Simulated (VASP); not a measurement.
# CdAg (Pm-3m) in VASP: notebook

The runs below take CdAg through relaxation of cell and atoms, single point, with r2SCAN.

All numbers are computed with VASP 6.6.1; they aren't measurements. Logs are shortened: lines on timing, memory, paths and dates and some standing lists are left out, and cuts for length are marked.

## Step 1: The structure

Symmetry: Pm-3m, No. 221, cubic system. The conventional cell has a = 3.330 Å, b = 3.330 Å, c = 3.330 Å, α = 90.00°, β = 90.00°, γ = 90.00°. Around Cd (site symmetry m-3m) lie 8 Ag at 2.88 Å. Around Ag (site symmetry m-3m) lie 8 Cd at 2.88 Å.

## Step 2: Relaxation of cell and atoms, r2SCAN

The input, POSCAR:

```
CdAg
1.0
    3.3300000000      0.0000000000      0.0000000000
    0.0000000000      3.3300000000      0.0000000000
    0.0000000000      0.0000000000      3.3300000000
Cd Ag
1 1
Direct
    0.5000000000      0.5000000000      0.5000000000
    0.0000000000      0.0000000000      0.0000000000
```

The input, INCAR.step1:

```
PREC = Accurate ; ENCUT = 600
ISMEAR = 0 ; SIGMA = 0.1
LREAL = F ; LASPH = T
NELM = 100 ; GGA = PE
ALGO = Normal ; EDIFF = 1E-4
LWAVE = T ; LCHARG = F
```

The input, INCAR.step2:

```
PREC = Accurate ; ENCUT = 600
EDIFF = 1E-6 ; ISMEAR = 0
SIGMA = 0.1 ; LREAL = F
LASPH = T ; NELM = 100
ALGO = Normal ; ISIF = 3
LWAVE = F ; LCHARG = F
METAGGA = R2SCAN ; LMIXTAU = T
IBRION = 2 ; NSW = 100
EDIFFG = -0.005 ; ISTART = 1
```

The input, KPOINTS:

```
Automatic mesh
0
Gamma
  12 12 12
```

Potentials or basis: VASP PAW PBE potentials, release 64 (Cd, Ag).

Launch:

```
$ cat potpaw_PBE.64/Cd/POTCAR potpaw_PBE.64/Ag/POTCAR > POTCAR
$ cp INCAR.step1 INCAR
$ mpirun -np 1 vasp_std > vasp.out
$ cp INCAR.step2 INCAR
$ mpirun -np 1 vasp_std > vasp.out
```

OUTCAR:

```text
PREC = Accurate
   ENCUT = 600
   EDIFF = 1E-6
   ISMEAR = 0
   LREAL = F
   LASPH = T
   NELM = 100
   ISIF = 3
   METAGGA = R2SCAN
   IBRION = 2
   NSW = 100
   EDIFFG = -0.005
   ISTART = 1

 ion  position               nearest neighbor table
   1  0.500  0.500  0.500-   2 2.88   2 2.88   2 2.88   2 2.88   2 2.88   2 2.88   2 2.88   2 2.88

   2  0.000  0.000  0.000-   1 2.88   1 2.88   1 2.88   1 2.88   1 2.88   1 2.88   1 2.88   1 2.88

  LATTYP: Found a simple cubic cell.
 ALAT       =     3.3300000000

  Lattice vectors:

 A1 = (   3.3300000000,   0.0000000000,   0.0000000000)
 A2 = (   0.0000000000,   3.3300000000,   0.0000000000)
 A3 = (   0.0000000000,   0.0000000000,   3.3300000000)

Analysis of symmetry for initial positions (statically):
=====================================================================
 Subroutine PRICEL returns:
 Original cell was already a primitive cell.

 Routine SETGRP: Setting up the symmetry group for a
 simple cubic supercell.

 Subroutine GETGRP returns: Found 48 space group operations
 (whereof 48 operations were pure point group operations)
 out of a pool of 48 trial point group operations.

The static configuration has the point symmetry O_h .

Analysis of symmetry for dynamics (positions and initial velocities):
=====================================================================
 Subroutine PRICEL returns:
 Original cell was already a primitive cell.

 Routine SETGRP: Setting up the symmetry group for a
 simple cubic supercell.

 Subroutine GETGRP returns: Found 48 space group operations
 (whereof 48 operations were pure point group operations)
 out of a pool of 48 trial point group operations.

The dynamic configuration has the point symmetry O_h .

 Subroutine INISYM returns: Found 48 space group operations
 (whereof 48 operations are pure point group operations),
 and found     1 'primitive' translations

----------------------------------------------------------------------------------------

                                     Primitive cell

  volume of cell :      36.9260

  direct lattice vectors                    reciprocal lattice vectors
     3.330000000  0.000000000  0.000000000     0.300300300  0.000000000  0.000000000
     0.000000000  3.330000000  0.000000000     0.000000000  0.300300300  0.000000000
     0.000000000  0.000000000  3.330000000     0.000000000  0.000000000  0.300300300

  length of vectors
     3.330000000  3.330000000  3.330000000     0.300300300  0.300300300  0.300300300

  position of ions in fractional coordinates (direct lattice)
     0.500000000  0.500000000  0.500000000
     0.000000000  0.000000000  0.000000000

  ion indices of the primitive-cell ions
   primitive index   ion index
                 1           1
                 2           2

----------------------------------------------------------------------------------------

 KPOINTS: Automatic mesh

Automatic generation of k-mesh.
 Grid dimensions read from file:
 generate k-points for:   12   12   12

 Generating k-lattice:

  Cartesian coordinates                     Fractional coordinates (reciprocal lattice)
     0.025025025  0.000000000  0.000000000     0.083333333  0.000000000  0.000000000
     0.000000000  0.025025025  0.000000000     0.000000000  0.083333333  0.000000000
     0.000000000  0.000000000  0.025025025     0.000000000  0.000000000  0.083333333

  Length of vectors
     0.025025025  0.025025025  0.025025025

  Shift w.r.t. Gamma in fractional coordinates (k-lattice)
     0.000000000  0.000000000  0.000000000

 Subroutine IBZKPT returns following result:
 ===========================================

 Found     84 irreducible k-points:

 Following reciprocal coordinates:
            Coordinates               Weight
  0.000000  0.000000  0.000000      1.000000
  0.083333  0.000000  0.000000      6.000000
  0.166667  0.000000  0.000000      6.000000
  0.250000  0.000000  0.000000      6.000000
  0.333333  0.000000  0.000000      6.000000
  0.416667  0.000000  0.000000      6.000000
[... 16 lines left out ...]
  0.333333  0.333333  0.000000     12.000000
  0.416667  0.333333  0.000000     24.000000
 [... further k-points ...]
   k-points           NKPTS =     84   k-points in BZ     NKDIM =     84   number of bands    NBANDS=     15
   number of dos      NEDOS =    301   number of ions     NIONS =      2
   total plane-waves  NPLWV =  21952
   dimension x,y,z NGX =    28 NGY =   28 NGZ =   28
   dimension x,y,z NGXF=    56 NGYF=   56 NGZF=   56
   ions per type =               1   1
   NGX,Y,Z   is equivalent  to a cutoff of  13.98, 13.98, 13.98 a.u.
   NGXF,Y,Z  is equivalent  to a cutoff of  27.96, 27.96, 27.96 a.u.
 SYSTEM =  unknown system
   PREC   = accura    normal or accurate (medium, high low for compatibility)
   ISTART =      1    job   : 0-new  1-cont  2-samecut
   ICHARG =      0    charge: 1-file 2-atom 10-const
   ISPIN  =      1    spin polarized calculation?
   LNONCOLLINEAR =      F non collinear calculations
   LSORBIT =      F    spin-orbit coupling
   LASPH  =      T    aspherical Exc in radial PAW
   ENCUT  =  600.0 eV  44.10 Ry    6.64 a.u.   6.65  6.65  6.65*2*pi/ulx,y,z
   NELM   =    100;   NELMIN=  2; NELMDL=  0     # of ELM steps
   EDIFF  = 0.1E-05   stopping-criterion for ELM
   LREAL  =      F    real-space projection
   EDIFFG = -.5E-02   stopping-criterion for IOM
   NSW    =    100    number of steps for IOM
   IBRION =      2    ionic relax: 0-MD 1-quasi-New 2-CG
   NFREE  =      1    steps in history (QN), initial steepest desc. (CG)
   ISIF   =      3    stress and relaxation
   ISYM   =      2    0-nonsym 1-usesym 2-fastsym
   POTIM  = 0.5000    time-step for ionic-motion
   TEBEG  =    0.0;   TEEND  =   0.0 temperature during run
   PSTRESS=    0.0 pullay stress
   NELECT =      23.0000    total number of electrons
   NUPDOWN=      -1.0000    fix difference up-down
   EMIN   =  10.00;   EMAX   =-10.00  energy-range for DOS
   EFERMI =   0.00;   METHOD = LEGACY
   ISMEAR =     0;   SIGMA  =   0.10  broadening in eV -4-tet -1-fermi 0-gaus
   EFERMI_NEDOS =   21; number of points for ismear=-14 and -15
   IALGO  =     38    algorithm
   IMIX   =      4    mixing-type and parameters
     AMIX     =   0.40;   BMIX     =  1.00
     AMIX_MAG =   1.60;   BMIX_MAG =  1.00
  volume/ion in A,a.u.               =      18.46       124.59
  Fermi-wavevector in a.u.,A,eV,Ry     =   1.398105  2.642036 26.595286  1.954698
  Thomas-Fermi vector in A             =   2.521296
   LORBIT       =      0    0 simple, 1 ext, 2 COOP (PROOUT), +10 PAW based schemes
   METAGGA = R2SCAN    functional components
   LHFCALC =     F    Hartree Fock is set to
   AEXX    =    0.0000 exact exchange contribution
   IVDW    =     0    specifies the selected vdW correction
   LEPSILON=     F    determine dielectric tensor
   LRPA    =     F    only Hartree local field effects (RPA)
 conjugate gradient relaxation of ions
 non-spin polarized calculation
 Gauss-broadening in eV      SIGMA  =   0.10
  energy-cutoff  :      600.00
  volume of cell :       36.93
 maximum number of plane-waves:      1253
 NGX is ok and might be reduce to    28
   NGX = 13   NGY = 13   NGZ = 13

--------------------------------------- Ionic step        1  -------------------------------------------

 number of electron      22.9999997 magnetization

 Free energy of the ion-electron system (eV)
  ---------------------------------------------------
  ext. energy  EPLUGINS =         0.00000000
  ---------------------------------------------------
  free energy    TOTEN  =       -41.57089188 eV

  energy without entropy =      -41.56864826  energy(sigma->0) =      -41.56977007

------------------------ aborting loop because EDIFF is reached ----------------------------------------

  FORCE on cell =-STRESS in cart. coord.  units (eV):
  Direction    XX          YY          ZZ          XY          YZ          ZX
  --------------------------------------------------------------------------------------
  -------------------------------------------------------------------------------------
  Total        0.4018989      0.4018989      0.4018989     -0.0000000     -0.0000000      0.0000000
  in kB       17.4379225     17.4379225     17.4379225     -0.0000000     -0.0000000      0.0000000
  external PRESSURE =      17.4379225 kB  Pullay stress =       0.0000000 kB
[... 93 lines left out ...]
  energy  without entropy=      -41.5723105821  energy(sigma->0) =      -41.57346406

--------------------------------------- Ionic step        4  -------------------------------------------

 number of electron      22.9999991 magnetization

 E-fermi :   5.5934     XC(G=0): -12.5444

 val. band max:        5.5644504322   @ k =   0.5000   0.4167   0.2500
 cond. band min:       5.6892830393   @ k =   0.3333   0.2500   0.0000
 fundamental gap:      0.1248326071
 Fermi energy:         5.5934175844

 k-point     1 :       0.0000    0.0000    0.0000
  band No.  band energies     occupation
      1      -4.2408      2.00000
      2      -4.2408      2.00000
      3      -3.5474      2.00000
      4      -3.5474      2.00000
      5      -3.5474      2.00000
      6      -3.3292      2.00000
      7       0.1464      2.00000
      8       0.1464      2.00000
      9       1.0331      2.00000
     10       1.0331      2.00000
     11       1.0331      2.00000
     12      10.9293      0.00000
     13      10.9293      0.00000
     14      10.9293      0.00000
     15      15.5325      0.00000
[... 447 lines left out ...]
  energy  without entropy=      -41.5722979706  energy(sigma->0) =      -41.57345318

--------------------------------------- Ionic step        5  -------------------------------------------

 number of electron      22.9999991 magnetization

 Free energy of the ion-electron system (eV)
  ---------------------------------------------------
  ext. energy  EPLUGINS =         0.00000000
  ---------------------------------------------------
  free energy    TOTEN  =       -41.57461496 eV

  energy without entropy =      -41.57230673  energy(sigma->0) =      -41.57346085

 E-fermi :   5.5982     XC(G=0): -12.5476

 val. band max:        5.5692638214   @ k =   0.5000   0.4167   0.2500
 cond. band min:       5.6941649084   @ k =   0.3333   0.2500   0.0000
 fundamental gap:      0.1249010870
 Fermi energy:         5.5981904054

 k-point     1 :       0.0000    0.0000    0.0000
  band No.  band energies     occupation
      1      -4.2375      2.00000
      2      -4.2375      2.00000
      3      -3.5432      2.00000
      4      -3.5432      2.00000
      5      -3.5432      2.00000
      6      -3.3281      2.00000
      7       0.1498      2.00000
      8       0.1498      2.00000
      9       1.0371      2.00000
     10       1.0371      2.00000
     11       1.0371      2.00000
     12      10.9354      0.00000
     13      10.9354      0.00000
     14      10.9354      0.00000
     15      15.5439      0.00000
[... 443 lines left out ...]
  FREE ENERGIE OF THE ION-ELECTRON SYSTEM (eV)
  ---------------------------------------------------
  free  energy   TOTEN  =       -41.5746149609 eV

  energy  without entropy=      -41.5723067320  energy(sigma->0) =      -41.57346085

 reached required accuracy - stopping structural energy minimisation
```

Wall time 5 min (1 thread of Intel Xeon 6975P-C (Granite Rapids), shared host); peak memory 0.21 GiB.

What came out:

```
Free energy                            : -41.5746 eV
Relaxed volume                         : 18.82 Å³/atom
Relaxed cell                           : a = 3.352 Å, b = 3.352 Å, c = 3.352 Å, α = 90.00°, β = 90.00°, γ = 90.00°
Space group after relaxing (to 0.05 Å) : Pm-3m (No. 221)
Energy gained by relaxing              : 1.9 meV/atom
Ionic steps                            : 5
Pressure after relaxing                : 0.0 GPa
Band gap on the k mesh                 : none (metal or under the smearing width)
```

Step by step:
```tsv
step	energy change (eV)	largest force (eV/Å)	pressure (GPa)	volume (Å³)
1	0.0000	0.0000	1.74	36.93
2	-0.0027	0.0000	-0.85	38.01
3	-0.0037	0.0000	0.10	37.63
4	-0.0037	0.0000	-0.09	37.67
5	-0.0037	0.0000	-0.01	37.65
```

Final structure:
```
CELL_PARAMETERS angstrom
3.35154 0.00000 0.00000
0.00000 3.35154 0.00000
0.00000 0.00000 3.35154
ATOMIC_POSITIONS crystal
Cd 0.50000 0.50000 0.50000
Ag 0.00000 0.00000 0.00000
```

Levels at points of the mesh, in eV from the Fermi level:
```csv
k point,band 10,band 11,band 12,band 13,band 14,band 15
"(0.00, 0.00, 0.00)",-4.56,-4.56,5.34,5.34,5.34,9.95
"(0.50, 0.00, 0.00)",-4.76,-4.71,-2.98,10.70,10.70,11.07
"(0.50, 0.50, 0.00)",-4.31,-1.40,-1.40,1.43,1.93,11.80
"(0.50, 0.50, 0.50)",-4.29,2.64,4.29,4.29,4.29,4.39
```

Caveat: the PAW data sets were made with another functional, which shifts forces and pressure a little. Zero-point motion and thermal expansion aren't in these numbers.

## Step 3: Single point, r2SCAN

This run uses another cell than the first one, of 18.74 Å³/atom, 1.015 times its volume.

The input, POSCAR:

```
CdAg
1.0
    3.3464350755      0.0000000000      0.0000000000
    0.0000000000      3.3464350755      0.0000000000
    0.0000000000      0.0000000000      3.3464350755
Cd Ag
1 1
Direct
    0.5000000000      0.5000000000      0.5000000000
    0.0000000000      0.0000000000      0.0000000000
```

The input, INCAR.step1:

```
SYSTEM = CdAg
ALGO = Normal
EDIFF = 1E-4
ENCUT = 520
GGA = PE
ISMEAR = 0
LASPH = .TRUE.
LCHARG = .FALSE.
LREAL = .FALSE.
LWAVE = .TRUE.
NBANDS = 18
NELM = 100
PREC = Accurate
SIGMA = 0.15
```

The input, INCAR.step2:

```
SYSTEM = CdAg
ALGO = Normal
EDIFF = 1E-6
ENCUT = 520
ISIF = 2
ISMEAR = 0
ISTART = 1
LASPH = .TRUE.
LCHARG = .FALSE.
LMIXTAU = .TRUE.
LREAL = .FALSE.
LWAVE = .FALSE.
METAGGA = R2SCAN
NBANDS = 18
NELM = 100
PREC = Accurate
SIGMA = 0.15
```

The input, KPOINTS:

```
k-points
0
G
  18 18 18
  0 0 0
```

Potentials or basis: VASP PAW PBE potentials, release 64 (Cd, Ag).

Launch:

```
$ cat potpaw_PBE.64/Cd/POTCAR potpaw_PBE.64/Ag/POTCAR > POTCAR
$ cp INCAR.step1 INCAR
$ mpirun -np 1 vasp_std > vasp.out
$ cp INCAR.step2 INCAR
$ mpirun -np 1 vasp_std > vasp.out
```

It took 3.8 min on 1 thread of Intel Xeon Platinum 8488C (Sapphire Rapids), shared host; peak memory 0.29 GiB.

It converged, with:

- Free energy: -41.5793 eV
- Pressure: 0.3 GPa
- Band gap on the k mesh: none (metal or under the smearing width)

Levels at points of the mesh, in eV from the Fermi level:
| k point | band 10 | band 11 | band 12 | band 13 | band 14 | band 15 |
| --- | --- | --- | --- | --- | --- | --- |
| (0.00, 0.00, 0.00) | -4.63 | -4.63 | 5.29 | 5.29 | 5.29 | 9.95 |
| (0.50, 0.00, 0.00) | -4.84 | -4.78 | -3.05 | 10.68 | 10.68 | 11.04 |
| (0.50, 0.50, 0.00) | -4.38 | -1.47 | -1.47 | 1.40 | 1.88 | 11.78 |
| (0.50, 0.50, 0.50) | -4.36 | 2.61 | 4.24 | 4.24 | 4.24 | 4.35 |

Caveat: the PAW data sets were made with another functional, which shifts forces and pressure a little.

## Step 4: Single point, r2SCAN

The input, POSCAR:

```
CdAg
1.0
    3.3300000000      0.0000000000      0.0000000000
    0.0000000000      3.3300000000      0.0000000000
    0.0000000000      0.0000000000      3.3300000000
Cd Ag
1 1
Direct
    0.5000000000      0.5000000000      0.5000000000
    0.0000000000      0.0000000000      0.0000000000
```

The input, INCAR.step1:

```
SYSTEM = CdAg
PREC = Accurate ; ENCUT = 520
ISMEAR = 0 ; SIGMA = 0.1
LREAL = .False. ; LASPH = .True.
NELM = 100 ; NBANDS = 18
GGA = PE ; ALGO = Normal
EDIFF = 1E-4 ; LWAVE = .True.
LCHARG = .False.
```

The input, INCAR.step2:

```
SYSTEM = CdAg
PREC = Accurate ; ENCUT = 520
EDIFF = 1E-6 ; ISMEAR = 0
SIGMA = 0.1 ; LREAL = .False.
LASPH = .True. ; NELM = 100
ALGO = Normal ; ISIF = 2
LWAVE = .False. ; LCHARG = .False.
METAGGA = R2SCAN ; LMIXTAU = .True.
NBANDS = 18 ; ISTART = 1
```

The input, KPOINTS:

```
regular mesh
0
Gamma
  6 6 6
  0 0 0
```

Launch:

```
$ cat potpaw_PBE.64/Cd/POTCAR potpaw_PBE.64/Ag/POTCAR > POTCAR
$ cp INCAR.step1 INCAR
$ mpirun -np 1 vasp_std > vasp.out
$ cp INCAR.step2 INCAR
$ mpirun -np 1 vasp_std > vasp.out
```

It took 32 s on 1 thread of Intel Xeon Platinum 8488C (Sapphire Rapids), shared host; peak memory 0.17 GiB.

Results (log left out):

| Item | Value |
| --- | --- |
| Free energy | -41.4959 eV |
| Pressure | 2.3 GPa |
| Band gap on the k mesh | none (metal or under the smearing width) |

Levels at points of the mesh, in eV from the Fermi level:
```csv
k point,band 8,band 9,band 10,band 11,band 12,band 13,band 14,band 15
"(0.00, 0.00, 0.00)",-5.56,-4.64,-4.64,-4.64,5.34,5.34,5.34,10.15
"(0.50, 0.00, 0.00)",-5.31,-5.31,-4.86,-4.81,-3.05,10.82,10.82,11.17
"(0.50, 0.50, 0.00)",-4.75,-4.75,-4.39,-1.50,-1.50,1.48,1.95,11.92
"(0.50, 0.50, 0.50)",-6.13,-4.37,-4.37,2.70,4.28,4.28,4.28,4.42
```

Caveat: the PAW data sets were made with another functional, which shifts forces and pressure a little.

## Step 5: Overview

| task | cell | k mesh | cutoff (eV) | smearing | gap on the mesh (eV) | pressure (GPa) |
| --- | --- | --- | --- | --- | --- | --- |
| relaxation of cell and atoms | relaxed | 12 × 12 × 12 | 600 | gaussian 0.1 eV | none | 0.0 |
| single point | Pm-3m, 18.74 Å³/atom | 18 × 18 × 18 | 520 | gaussian 0.15 eV | none | 0.3 |
| single point | Pm-3m, 18.46 Å³/atom | 6 × 6 × 6 | 520 | gaussian 0.1 eV | none | 2.3 |

Alike in all rows: level r2SCAN; potentials or basis VASP PAW PBE potentials, release 64 (Cd, Ag); no spin polarisation.

Caveats: the PAW data sets were made with another functional, which shifts forces and pressure a little.

Total energies depend on the potentials used, so only differences within one code and one set of settings carry meaning.
